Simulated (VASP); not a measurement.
# GaH (Fm-3m) in VASP: notebook, part 2 of 2

VASP 6.6.1.

### 5 Relaxation of cell and atoms, PBE

INCAR reads:

```
PREC     = Accurate       # precision mode
ENCUT    = 600            # plane-wave cutoff, eV
EDIFF    = 1E-6           # SCF threshold, eV
ISMEAR   = 0              # smearing method
SIGMA    = 0.1            # smearing width, eV
LREAL    = F              # projectors in reciprocal space
LASPH    = T              # aspherical terms in the spheres
NELM     = 100            # most SCF steps
ALGO     = Normal         # electronic algorithm
ISIF     = 3              # what is computed and relaxed
LWAVE    = F              # write WAVECAR
LCHARG   = F              # write CHGCAR
GGA      = PE             # functional
IBRION   = 2              # ionic algorithm
NSW      = 80             # ionic steps
EDIFFG   = -0.01          # ionic threshold
```

KPOINTS reads:

```
regular mesh
0
Gamma
  16 16 16
```

POSCAR reads:

```
GaH
1.0
    0.0000000000      2.2693701065      2.2693701065
    2.2693701065      0.0000000000      2.2693701065
    2.2693701065      2.2693701065      0.0000000000
Ga H
1 1
Direct
    0.0000000000      0.0000000000      0.0000000000
    0.5000000000      0.5000000000      0.5000000000
```

Potentials or basis: VASP PAW PBE potentials, release 64 (Ga_d, H).

On the command line:

```console
cat potpaw_PBE.64/Ga_d/POTCAR potpaw_PBE.64/H/POTCAR > POTCAR
mpirun -np 1 vasp_std > vasp.out
```

OUTCAR:

```text
PREC = Accurate
   ENCUT = 600
   EDIFF = 1E-6
   ISMEAR = 0
   LREAL = F
   LASPH = T
   NELM = 100
   ISIF = 3
   GGA = PE
   IBRION = 2
   NSW = 80
   EDIFFG = -0.01

 ion  position               nearest neighbor table
   1  0.000  0.000  0.000-
   2  0.500  0.500  0.500-

  LATTYP: Found a face centered cubic cell.
 ALAT       =     4.5387402130

  Lattice vectors:

 A1 = (   0.0000000000,   2.2693701065,   2.2693701065)
 A2 = (   2.2693701065,   0.0000000000,   2.2693701065)
 A3 = (   2.2693701065,   2.2693701065,   0.0000000000)

Analysis of symmetry for initial positions (statically):
=====================================================================
 Subroutine PRICEL returns:
 Original cell was already a primitive cell.

 Routine SETGRP: Setting up the symmetry group for a
 face centered cubic supercell.

 Subroutine GETGRP returns: Found 48 space group operations
 (whereof 48 operations were pure point group operations)
 out of a pool of 48 trial point group operations.

The static configuration has the point symmetry O_h .

Analysis of symmetry for dynamics (positions and initial velocities):
=====================================================================
 Subroutine PRICEL returns:
 Original cell was already a primitive cell.

 Routine SETGRP: Setting up the symmetry group for a
 face centered cubic supercell.

 Subroutine GETGRP returns: Found 48 space group operations
 (whereof 48 operations were pure point group operations)
 out of a pool of 48 trial point group operations.

The dynamic configuration has the point symmetry O_h .

 Subroutine INISYM returns: Found 48 space group operations
 (whereof 48 operations are pure point group operations),
 and found     1 'primitive' translations

----------------------------------------------------------------------------------------

                                     Primitive cell

  volume of cell :      23.3747

  direct lattice vectors                    reciprocal lattice vectors
     0.000000000  2.269370106  2.269370106    -0.220325454  0.220325454  0.220325454
     2.269370106  0.000000000  2.269370106     0.220325454 -0.220325454  0.220325454
     2.269370106  2.269370106  0.000000000     0.220325454  0.220325454 -0.220325454

  length of vectors
     3.209373983  3.209373983  3.209373983     0.381614881  0.381614881  0.381614881

  position of ions in fractional coordinates (direct lattice)
     0.000000000  0.000000000  0.000000000
     0.500000000  0.500000000  0.500000000

  ion indices of the primitive-cell ions
   primitive index   ion index
                 1           1
                 2           2

----------------------------------------------------------------------------------------

 KPOINTS: regular mesh

[... 98 lines left out ...]
 conjugate gradient relaxation of ions
 non-spin polarized calculation
 Gauss-broadening in eV      SIGMA  =   0.10
  energy-cutoff  :      600.00
  volume of cell :       23.37
 maximum number of plane-waves:       799
 NGX is ok and might be reduce to    28
   NGX = 13   NGY = 13   NGZ = 13

--------------------------------------- Ionic step        1  -------------------------------------------

 number of electron      14.0000003 magnetization

 Free energy of the ion-electron system (eV)
  ---------------------------------------------------
  ext. energy  EPLUGINS =         0.00000000
  ---------------------------------------------------
  free energy    TOTEN  =        -5.32206142 eV

  energy without entropy =       -5.31838817  energy(sigma->0) =       -5.32022480

------------------------ aborting loop because EDIFF is reached ----------------------------------------

  FORCE on cell =-STRESS in cart. coord.  units (eV):
  Direction    XX          YY          ZZ          XY          YZ          ZX
  --------------------------------------------------------------------------------------
  -------------------------------------------------------------------------------------
  Total       -0.0552921     -0.0552921     -0.0552921      0.0000000      0.0000000      0.0000000
  in kB       -3.7899022     -3.7899022     -3.7899022      0.0000000      0.0000000      0.0000000
  external PRESSURE =      -3.7899022 kB  Pullay stress =       0.0000000 kB

 VOLUME and BASIS-vectors are now :
 -----------------------------------------------------------------------------
  energy-cutoff  :      600.00
  volume of cell :       23.37
      direct lattice vectors                 reciprocal lattice vectors
     0.000000000  2.269370106  2.269370106    -0.220325454  0.220325454  0.220325454
     2.269370106  0.000000000  2.269370106     0.220325454 -0.220325454  0.220325454
     2.269370106  2.269370106  0.000000000     0.220325454  0.220325454 -0.220325454

 POSITION                                       TOTAL-FORCE (eV/Angst)
 -----------------------------------------------------------------------------------
      0.00000      0.00000      0.00000         0.000000     -0.000000     -0.000000
      2.26937      2.26937      2.26937         0.000000      0.000000      0.000000
 -----------------------------------------------------------------------------------
    total drift:                               -0.000000     -0.000000     -0.000000

  FREE ENERGIE OF THE ION-ELECTRON SYSTEM (eV)
  ---------------------------------------------------
  free  energy   TOTEN  =        -5.3220614168 eV

  energy  without entropy=       -5.3183881742  energy(sigma->0) =       -5.32022480

--------------------------------------- Ionic step        2  -------------------------------------------

 number of electron      14.0000004 magnetization

 Free energy of the ion-electron system (eV)
  ---------------------------------------------------
  ext. energy  EPLUGINS =         0.00000000
  ---------------------------------------------------
  free energy    TOTEN  =        -5.32222654 eV

  energy without entropy =       -5.31858109  energy(sigma->0) =       -5.32040382

 E-fermi :   4.6879     XC(G=0): -10.7037

 val. band max:        4.6825577776   @ k =  -0.3750   0.3125   0.0625
 cond. band min:       4.6995495280   @ k =   0.4375   0.3750   0.0625
 fundamental gap:      0.0169917504
 Fermi energy:         4.6878857520

 k-point     1 :       0.0000    0.0000    0.0000
  band No.  band energies     occupation
      1     -10.1741      2.00000
      2     -10.1741      2.00000
      3     -10.1741      2.00000
      4     -10.1067      2.00000
      5     -10.1067      2.00000
      6      -6.7628      2.00000
      7       9.7841      0.00000
      8      13.8310      0.00000
      9      13.8310      0.00000
     10      13.8310      0.00000
     11      18.3651      0.00000
[... 309 lines left out ...]
 k-point    24 :      -0.0625    0.0625    0.0000
  band No.  band energies     occupation
      1     -10.1766      2.00000
      2     -10.1677      2.00000
      3     -10.1651      2.00000
      4     -10.1114      2.00000
      5     -10.1047      2.00000
      6      -6.5358      2.00000
      7       8.8816      0.00000
      8      12.6378      0.00000
      9      13.4461      0.00000
     10      13.9754      0.00000
     11      17.4403      0.00000

 [... further k-points ...]
[... 5 lines left out ...]
  --------------------------------------------------------------------------------------
  -------------------------------------------------------------------------------------
  Total       -0.0062053     -0.0062053     -0.0062053     -0.0000000     -0.0000000      0.0000000
  in kB       -0.4270353     -0.4270353     -0.4270353     -0.0000000     -0.0000000      0.0000000
  external PRESSURE =      -0.4270353 kB  Pullay stress =       0.0000000 kB

 VOLUME and BASIS-vectors are now :
 -----------------------------------------------------------------------------
  energy-cutoff  :      600.00
  volume of cell :       23.28
      direct lattice vectors                 reciprocal lattice vectors
     0.000000000  2.266343403  2.266343403    -0.220619699  0.220619699  0.220619699
     2.266343403  0.000000000  2.266343403     0.220619699 -0.220619699  0.220619699
     2.266343403  2.266343403  0.000000000     0.220619699  0.220619699 -0.220619699

 POSITION                                       TOTAL-FORCE (eV/Angst)
 -----------------------------------------------------------------------------------
      2.26634      2.26634      4.53269         0.000000     -0.000000      0.000000
      2.26634      2.26634      2.26634        -0.000000      0.000000     -0.000000
 -----------------------------------------------------------------------------------
    total drift:                                0.000000      0.000000      0.000000

  FREE ENERGIE OF THE ION-ELECTRON SYSTEM (eV)
  ---------------------------------------------------
  free  energy   TOTEN  =        -5.3222265422 eV

  energy  without entropy=       -5.3185810938  energy(sigma->0) =       -5.32040382

 reached required accuracy - stopping structural energy minimisation
```

Run time: 48 s. Hardware: 1 thread of Intel Xeon 6975P-C, shared host; peak memory 0.2 GiB.

Results:

| Quantity | Value |
| --- | --- |
| Free energy | -5.3222 eV |
| Relaxed volume | 11.64 Å³/atom |
| Relaxed cell | a = 3.205 Å, b = 3.205 Å, c = 3.205 Å, α = 60.00°, β = 60.00°, γ = 60.00° |
| Space group after relaxing (to 0.05 Å) | Fm-3m (No. 225) |
| Energy gained by relaxing | 0.1 meV/atom |
| Ionic steps | 2 |
| Pressure after relaxing | 0.0 GPa |
| Band gap on the k mesh | zero (band 7 reaches 9.78 eV, above the bottom of band 8 at 2.75 eV) |

Step by step:
| step | energy change (eV) | largest force (eV/Å) | pressure (GPa) | volume (Å³) |
| --- | --- | --- | --- | --- |
| 1 | 0.0000 | 0.0000 | -0.38 | 23.37 |
| 2 | -0.0002 | 0.0000 | -0.04 | 23.28 |

Final structure:
```xyz
2
Lattice="0.0000 2.2663 2.2663 2.2663 0.0000 2.2663 2.2663 2.2663 0.0000" Properties=species:S:1:pos:R:3 pbc="T T T"
Ga    2.2663    2.2663    4.5327
H     2.2663    2.2663    2.2663
```

### 6 The runs side by side

```csv
task,cell,k mesh,cutoff (eV),gap on the mesh (eV),pressure (GPa),relaxed volume (Å³/atom)
single point,"a = 3.209 Å, angles 60.0°, 2 atoms",10 × 10 × 10,520,none,-0.1,-
relaxation of cell and atoms,"relaxed from a = 2.489 Å, angles 60.0°, 2 atoms",10 × 10 × 10,600,none,0.1,11.39
single point,"a = 3.200 Å, angles 60.0°, 2 atoms",16 × 16 × 16,520,none,0.0,-
relaxation of cell and atoms,"relaxed from a = 3.209 Å, angles 60.0°, 2 atoms",16 × 16 × 16,600,none,0.0,11.64
```

Alike in all rows: level PBE; potentials or basis VASP PAW PBE potentials, release 64 (Ga_d, H); no spin polarisation; smearing gaussian 0.1 eV.

Caveats: the volume moved by over 15 % at a fixed basis, so the end points are rough (some runs).

Absolute energies hang on the potentials; compare differences alone.
